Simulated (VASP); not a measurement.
# KLuS2 in VASP: notebook, part 2 of 2

VASP 6.6.1.

### Step 3. Single point, LDA (23.63 Å³/atom)

This run uses another cell than the first one, of 23.63 Å³/atom.

Input file INCAR:

```
PREC     = Accurate       # precision mode
ENCUT    = 520            # plane-wave cutoff, eV
EDIFF    = 1E-6           # SCF threshold, eV
ISMEAR   = -1             # smearing method
SIGMA    = 0.01           # smearing width, eV
LREAL    = F              # projectors in reciprocal space
LASPH    = T              # aspherical terms in the spheres
NELM     = 80             # most SCF steps
ALGO     = Normal         # electronic algorithm
ISIF     = 2              # what is computed and relaxed
LWAVE    = F              # write WAVECAR
LCHARG   = F              # write CHGCAR
GGA      = CA             # functional
NBANDS   = 31             # bands
```

Input file KPOINTS:

```
Automatic mesh
0
Gamma
  7 7 7
```

Input file POSCAR:

```
KLuS2
1.0
    1.9478155096      1.1245718088      7.1917999487
   -1.9478155096      1.1245718088      7.1917999487
    0.0000000000     -2.2491436175      7.1917999487
K Lu S
1 1 2
Direct
    0.0000000000      0.0000000000      0.0000000000
    0.5000000000      0.5000000000      0.5000000000
    0.2336900000      0.2336900000      0.2336900000
    0.7663100000      0.7663100000      0.7663100000
```

Potentials or basis: VASP PAW PBE potentials, release 64 (K_sv, Lu, S).

Started as:

```
cat potpaw_PBE.64/K_sv/POTCAR potpaw_PBE.64/Lu/POTCAR potpaw_PBE.64/S/POTCAR > POTCAR
mpirun -np 1 vasp_std > vasp.out
```

OUTCAR:

```text
PREC = Accurate
   ENCUT = 520
   EDIFF = 1E-6
   ISMEAR = -1
   LREAL = F
   LASPH = T
   NELM = 80
   ISIF = 2
   GGA = CA

 ion  position               nearest neighbor table
   1  0.000  0.000  0.000-   4 3.11   3 3.11   4 3.11   4 3.11   3 3.11   3 3.11
   2  0.500  0.500  0.500-   3 2.67   4 2.67   3 2.67   3 2.67   4 2.67   4 2.67
   3  0.234  0.234  0.234-   2 2.67   2 2.67   2 2.67   1 3.11   1 3.11   1 3.11
   4  0.766  0.766  0.766-   2 2.67   2 2.67   2 2.67   1 3.11   1 3.11   1 3.11

  LATTYP: Found a trigonal (rhomboedric) cell.
[... 1015 lines left out ...]
  --------------------------------------------------------------------------------------
  -------------------------------------------------------------------------------------
  Total       -0.7581706     -0.7581706     -0.7989183      0.0000000     -0.0000000      0.0000000
  in kB      -12.8514960    -12.8514960    -13.5421958      0.0000000     -0.0000000      0.0000000
  external PRESSURE =     -13.0817292 kB  Pullay stress =       0.0000000 kB

 VOLUME and BASIS-vectors are now :
 -----------------------------------------------------------------------------
  energy-cutoff  :      520.00
  volume of cell :       94.52
      direct lattice vectors                 reciprocal lattice vectors
     1.947815510  1.124571809  7.191799949     0.256697823  0.148204557  0.046349083
    -1.947815510  1.124571809  7.191799949    -0.256697823  0.148204557  0.046349083
     0.000000000 -2.249143618  7.191799949     0.000000000 -0.296409114  0.046349083

 POSITION                                       TOTAL-FORCE (eV/Angst)
 -----------------------------------------------------------------------------------
      0.00000      0.00000      0.00000         0.000000     -0.000000     -0.000000
      0.00000      0.00000     10.78770        -0.000000     -0.000000     -0.000000
      0.00000      0.00000      5.04196         0.000000     -0.000000     -0.034834
      0.00000      0.00000     16.53344         0.000000      0.000000      0.034834
 -----------------------------------------------------------------------------------
    total drift:                               -0.000000     -0.000000      0.000000

  FREE ENERGIE OF THE ION-ELECTRON SYSTEM (eV)
  ---------------------------------------------------
  free  energy   TOTEN  =       -23.4900904364 eV

  energy  without entropy=      -23.4900904364  energy(sigma->0) =      -23.49009044
```

stdout:

```text
POSCAR found type information on POSCAR K LuS
 POSCAR found :  3 types and       4 ions
 scaLAPACK will be used
 -----------------------------------------------------------------------------
|                                                                             |
|                                                                             |
|     You enforced a specific xc type in the INCAR file but a different       |
|     I HOPE YOU KNOW WHAT YOU ARE DOING!                                     |
|                                                                             |
 -----------------------------------------------------------------------------

 LDA part: xc-table for (Slater(with rela. corr.)+CA(PZ))
 , standard interpolation
 POSCAR, INCAR and KPOINTS ok, starting setup
 FFT: planning ... GRIDC
 FFT: planning ... GRID_SOFT
 FFT: planning ... GRID
 WAVECAR not read
 entering main loop
```

Run time: 3.6 min. Hardware: 1 thread of Intel Xeon 6975P-C (Granite Rapids), shared host; peak memory 0.41 GiB.

What came out:

| Quantity | Value |
| --- | --- |
| Free energy | -23.4901 eV |
| Pressure | -1.3 GPa |
| Largest force | 0.035 eV/Å |
| Band gap on the k mesh | 2.01 eV (least direct gap 2.87 eV) |

Forces in eV/Å, atoms in the order of the input:
```
K    0.000  0.000  0.000
Lu   0.000  0.000  0.000
S    0.000  0.000 -0.035
S    0.000  0.000  0.035
```

Caveat: the PAW data sets were made with another functional, which shifts forces and pressure a little; spin-orbit coupling is left out, which moves the levels of the heavy elements; an odd mesh through Γ misses points on the zone boundary, where band edges can lie.

### Step 4. Single point, LDA (zz strain of -2 %)

Input file INCAR:

```
  ALGO = Normal
  EDIFF = 1E-7
  ENCUT = 520
  GGA = CA
  ISIF = 2
  ISMEAR = -1
  LASPH = True
  LCHARG = False
  LREAL = False
  LWAVE = False
  NBANDS = 31
  NELM = 100
  PREC = Accurate
  SIGMA = 0.01
```

Input file KPOINTS:

```
k-points
0
Gamma
  7 7 7
```

Input file POSCAR:

```
KLuS2
1.0
    1.9745012299      1.1399788166      7.1445234000
   -1.9745012299      1.1399788166      7.1445234000
    0.0000000000     -2.2799576331      7.1445234000
K Lu S
1 1 2
Direct
    0.0000000000      0.0000000000      0.0000000000
    0.5000000000      0.5000000000      0.5000000000
    0.2336900000      0.2336900000      0.2336900000
    0.7663100000      0.7663100000      0.7663100000
```

Started as:

```
cat potpaw_PBE.64/K_sv/POTCAR potpaw_PBE.64/Lu/POTCAR potpaw_PBE.64/S/POTCAR > POTCAR
mpirun -np 1 vasp_std > vasp.out
```

Run time: 3.6 min. Hardware: 1 thread of Intel Xeon 6975P-C (Granite Rapids), shared host; peak memory 0.42 GiB.

The run converged. Its results:

* Free energy: -23.4627 eV
* Pressure: -2.5 GPa
* Largest force: 0.121 eV/Å
* Band gap on the k mesh: 2.11 eV (least direct gap 2.92 eV)

Forces on the atoms (eV/Å):
```
K    0.000  0.000  0.000
Lu   0.000  0.000  0.000
S    0.000  0.000 -0.121
S    0.000  0.000  0.121
```

Stress tensor (GPa, compression positive):
```
-2.90  0.00  0.00
 0.00 -2.90  0.00
 0.00  0.00 -1.66
```

Levels at points of the mesh, in eV from the valence-band top:
```
           k point  band 20  band 21  band 22  band 23  band 24  band 25  band 26  band 27
(0.00, 0.00, 0.00)    -1.84    -0.26     0.00     0.00     3.49     3.49     3.49     3.57
```

Caveat: the cell differs from its parent crystal (zz strain of -2 %); the PAW data sets were made with another functional, which shifts forces and pressure a little; spin-orbit coupling is left out, which moves the levels of the heavy elements; an odd mesh through Γ misses points on the zone boundary, where band edges can lie.

### Step 5. Overview

| cell | cutoff (eV) | gap on the mesh (eV) | pressure (GPa) | largest force (eV/Å) |
| --- | --- | --- | --- | --- |
| a = 7.705, b = 7.617, c = 7.595 Å, angles 29.8, 30.2, 29.9°, 4 atoms | 600 | 2.07 | -3.4 | 0.28 |
| a = 7.535 Å, angles 30.0°, 4 atoms | 520 | 2.01 | -1.3 | 0.03 |
| a = 7.499 Å, angles 30.5°, 4 atoms | 520 | 2.11 | -2.5 | 0.12 |

Alike in all rows: task single point; level LDA; potentials or basis VASP PAW PBE potentials, release 64 (K_sv, Lu, S); no spin polarisation; k mesh 7 × 7 × 7; smearing fermi-dirac 0.01 eV.

Caveats: the PAW data sets were made with another functional, which shifts forces and pressure a little; spin-orbit coupling is left out, which moves the levels of the heavy elements; an odd mesh through Γ misses points on the zone boundary, where band edges can lie; the cell stands under tension (at least some runs).

Total energies depend on the potentials used, so only differences within one code and one set of settings carry meaning.
